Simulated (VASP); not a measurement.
# AlSn (P-6m2) in VASP: notebook, part 2 of 2

VASP 6.6.1. Earlier steps stand in the parts before.

## 3. Single point, PBE (atoms moved at random, drawn with an rms of 0.05 Å)

Contents of INCAR:

```
PREC = Accurate ; ENCUT = 520
EDIFF = 1E-7 ; ISMEAR = -1
SIGMA = 0.05 ; LREAL = F
LASPH = T ; NELM = 80
ALGO = Normal ; ISIF = 2
LWAVE = F ; LCHARG = T
GGA = PE ; LELF = T
LVHAR = T ; NBANDS = 16
```

Contents of KPOINTS:

```
regular mesh
0
Gamma
  7 7 8
```

Contents of POSCAR:

```
AlSn
1.0
    4.1981056157      0.0000000000      0.0000000000
   -2.0990528078      3.6356661109      0.0000000000
    0.0000000000      0.0000000000      3.3068470000
Sn Al
1 1
Direct
    0.3314630000      0.6605900000      0.4958650000
    0.0056420000      0.0042750000     -0.0054530000
```

Potentials or basis: VASP PAW PBE potentials, release 64 (Sn_d, Al).

Run with:

```console
$ cat potpaw_PBE.64/Sn_d/POTCAR potpaw_PBE.64/Al/POTCAR > POTCAR
$ mpirun -np 1 vasp_std > vasp.out
```

Run time: 43 s. Hardware: 1 thread of Intel Xeon 6975P-C (Granite Rapids), shared host; peak memory 0.29 GiB.

The run converged. Its results:

| Item | Value |
| --- | --- |
| Free energy | -7.2000 eV |
| Pressure | 0.2 GPa |
| Largest force | 0.147 eV/Å |
| Band gap on the k mesh | none (metal or under the smearing width) |

Forces on the atoms (eV/Å):
```
Sn   0.033  0.143 -0.007
Al  -0.033 -0.143  0.007
```

Stress tensor (GPa, compression positive):
```
-0.31 -0.11  0.00
-0.11  0.54 -0.01
 0.00 -0.01  0.43
```

Levels at points of the mesh, in eV from the Fermi level:
```
           k point  band 4  band 5  band 6  band 7  band 8  band 9  band 10  band 11  band 12  band 13
(0.00, 0.00, 0.00)  -21.24  -21.24  -10.45   -0.30   -0.14    0.69     2.60     3.03     3.22     5.18
(0.00, 0.00, 0.50)  -21.25  -21.19   -7.43   -6.22    2.65    2.79     3.53     3.61     3.77     4.16
```

## 4. Single point, PBEsol

Contents of INCAR:

```
SYSTEM = AlSn
ALGO     = Normal         ! electronic algorithm
EDIFF    = 1E-7           ! SCF threshold, eV
ENCUT    = 520            ! plane-wave cutoff, eV
GGA      = PS             ! functional
ISIF     = 2              ! what is computed and relaxed
ISMEAR   = -1             ! smearing method
LASPH    = .True.         ! aspherical terms in the spheres
LCHARG   = .True.         ! write CHGCAR
LELF     = .True.         ! ELF
LREAL    = .False.        ! projectors in reciprocal space
LVHAR    = .True.       
LWAVE    = .False.        ! write WAVECAR
NBANDS   = 16             ! bands
NELM     = 80             ! most SCF steps
PREC     = Accurate       ! precision mode
SIGMA    = 0.05           ! smearing width, eV
```

Contents of KPOINTS:

```
k-points
0
Gamma
  7 7 8
  0 0 0
```

Contents of POSCAR:

```
AlSn
1.0
    4.1981056157      0.0000000000      0.0000000000
   -2.0990528078      3.6356661109      0.0000000000
    0.0000000000      0.0000000000      3.3068470000
Sn Al
1 1
Direct
    0.3333333333      0.6666666667      0.5000000000
    0.0000000000      0.0000000000      0.0000000000
```

Run with:

```console
$ cat potpaw_PBE.64/Sn_d/POTCAR potpaw_PBE.64/Al/POTCAR > POTCAR
$ mpirun -np 1 vasp_std > vasp.out
```

It took 34 s on 1 thread of Intel Xeon Platinum 8375C at 2.90GHz (Ice Lake), shared host; peak memory 0.18 GiB.

The run converged. Its results:

* Free energy: -7.9660 eV
* Pressure: -1.8 GPa
* Band gap on the k mesh: none (metal or under the smearing width)

Stress tensor (GPa, compression positive):
```
-1.89  0.00  0.00
 0.00 -1.89  0.00
 0.00  0.00 -1.71
```

Levels at points of the mesh, in eV from the Fermi level:
| k point | band 4 | band 5 | band 6 | band 7 | band 8 | band 9 | band 10 | band 11 | band 12 | band 13 |
| --- | --- | --- | --- | --- | --- | --- | --- | --- | --- | --- |
| (0.00, 0.00, 0.00) | -21.13 | -21.13 | -10.46 | -0.22 | -0.22 | 0.69 | 2.59 | 3.12 | 3.12 | 5.15 |
| (0.00, 0.00, 0.50) | -21.15 | -21.08 | -7.45 | -6.21 | 2.70 | 2.70 | 3.61 | 3.61 | 3.76 | 4.15 |

Caveat: the PAW data sets were made with another functional, which shifts forces and pressure a little.

## 5. Single point, PBEsol (atoms moved at random, drawn with an rms of 0.05 Å)

INCAR is that of step 4.

KPOINTS is that of step 4.

Contents of POSCAR:

```
AlSn
1.0
    4.1981056157      0.0000000000      0.0000000000
   -2.0990528078      3.6356661109      0.0000000000
    0.0000000000      0.0000000000      3.3068470000
Sn Al
1 1
Direct
    0.3314630000      0.6605900000      0.4958650000
    0.0056420000      0.0042750000     -0.0054530000
```

Potentials or basis: VASP PAW PBE potentials, release 64 (Sn_d, Al).

Run with:

```console
$ cat potpaw_PBE.64/Sn_d/POTCAR potpaw_PBE.64/Al/POTCAR > POTCAR
$ mpirun -np 1 vasp_std > vasp.out
```

OUTCAR:

```text
SYSTEM = AlSn
   EDIFF = 1E-7
   ENCUT = 520
   GGA = PS
   ISIF = 2
   ISMEAR = -1
   LASPH = .True.
   LREAL = .False.
   NELM = 80
   PREC = Accurate

 ion  position               nearest neighbor table
   1  0.331  0.661  0.496-   2 2.90   2 2.91   2 2.94   2 2.95   2 2.95   2 2.96
   2  0.006  0.004  0.995-   1 2.90   1 2.91   1 2.94   1 2.95   1 2.95   1 2.96

  LATTYP: Found a hexagonal cell.
 ALAT       =     4.1981056157
 C/A-ratio  =     0.7876998110

  Lattice vectors:

[... 643 lines left out ...]
------------------------ aborting loop because EDIFF is reached ----------------------------------------

  FORCE on cell =-STRESS in cart. coord.  units (eV):
  Direction    XX          YY          ZZ          XY          YZ          ZX
  --------------------------------------------------------------------------------------
  -------------------------------------------------------------------------------------
  Total       -0.7139947     -0.4612757     -0.5349445     -0.0313043     -0.0017254     -0.0003928
  in kB      -22.6649171    -14.6426502    -16.9811790     -0.9937183     -0.0547696     -0.0124697
  external PRESSURE =     -18.0962488 kB  Pullay stress =       0.0000000 kB

 VOLUME and BASIS-vectors are now :
 -----------------------------------------------------------------------------
  energy-cutoff  :      520.00
  volume of cell :       50.47
      direct lattice vectors                 reciprocal lattice vectors
     4.198105616  0.000000000  0.000000000     0.238202678  0.137526380  0.000000000
    -2.099052808  3.635666111  0.000000000     0.000000000  0.275052760  0.000000000
     0.000000000  0.000000000  3.306847000     0.000000000  0.000000000  0.302402863

 POSITION                                       TOTAL-FORCE (eV/Angst)
 -----------------------------------------------------------------------------------
      0.00490      2.40168      1.63975         0.032200      0.138730     -0.007103
      0.01471      0.01554      3.28881        -0.032200     -0.138730      0.007103
 -----------------------------------------------------------------------------------
    total drift:                               -0.000123     -0.000426      0.000163

  FREE ENERGIE OF THE ION-ELECTRON SYSTEM (eV)
  ---------------------------------------------------
  free  energy   TOTEN  =        -7.9632146106 eV

  energy  without entropy=       -7.9593309491  energy(sigma->0) =       -7.96127278
```

OSZICAR:

```text
N       E                     dE             d eps       ncg     rms          rms(c)
DAV:   1     0.969142588819E+02    0.96914E+02   -0.77849E+03  6416   0.125E+03
DAV:   2    -0.805789088661E-01   -0.96995E+02   -0.93040E+02  6896   0.332E+02
DAV:   3    -0.781703917267E+01   -0.77365E+01   -0.76999E+01  8160   0.751E+01
DAV:   4    -0.801326779997E+01   -0.19623E+00   -0.19620E+00  7792   0.128E+01
DAV:   5    -0.802214265500E+01   -0.88749E-02   -0.88747E-02  9640   0.258E+00    0.226E+00
DAV:   6    -0.798215750061E+01    0.39985E-01   -0.24653E-02  8464   0.218E+00    0.127E+00
DAV:   7    -0.796343446729E+01    0.18723E-01   -0.25193E-02  8576   0.194E+00    0.153E-01
DAV:   8    -0.796320828217E+01    0.22619E-03   -0.23373E-03  8424   0.597E-01    0.456E-02
DAV:   9    -0.796321361838E+01   -0.53362E-05   -0.92982E-05  8768   0.823E-02    0.956E-03
DAV:  10    -0.796321441131E+01   -0.79293E-06   -0.64704E-06  8016   0.178E-02    0.550E-03
DAV:  11    -0.796321467462E+01   -0.26331E-06   -0.80256E-07  8184   0.638E-03    0.100E-03
DAV:  12    -0.796321461058E+01    0.64046E-07   -0.70528E-08  5528   0.351E-03
   1 F= -.79632146E+01 E0= -.79612728E+01  d E =-.388366E-02
```

It took 2.1 min on 1 thread of Intel Xeon Platinum 8375C at 2.90GHz (Ice Lake), shared host; peak memory 0.28 GiB.

What came out:

- Free energy: -7.9632 eV
- Pressure: -1.8 GPa
- Largest force: 0.143 eV/Å
- Band gap on the k mesh: none (metal or under the smearing width)

Forces on the atoms (eV/Å):
```
Sn   0.032  0.139 -0.007
Al  -0.032 -0.139  0.007
```

Stress tensor (GPa, compression positive):
```
-2.27 -0.10  0.00
-0.10 -1.46 -0.01
 0.00 -0.01 -1.70
```

Caveat: the PAW data sets were made with another functional, which shifts forces and pressure a little.

## 6. The runs side by side

```tsv
level	cell	ladder	gap on the mesh (eV)	pressure (GPa)	largest force (eV/Å)
PBE	as given	-	none	0.2	-
PBE	atoms moved at random, drawn with an rms of 0.05 Å	-	none	0.2	0.15
PBEsol	as given	free	none	-1.8	-
PBEsol	atoms moved at random, drawn with an rms of 0.05 Å	free	none	-1.8	0.14
```

Alike in all rows: task single point; potentials or basis VASP PAW PBE potentials, release 64 (Sn_d, Al); no spin polarisation; k mesh 7 × 7 × 8; cutoff (eV) 520; smearing fermi-dirac 0.05 eV.

Caveats: the PAW data sets were made with another functional, which shifts forces and pressure a little (some runs).

Absolute energies hang on the potentials; compare differences alone.
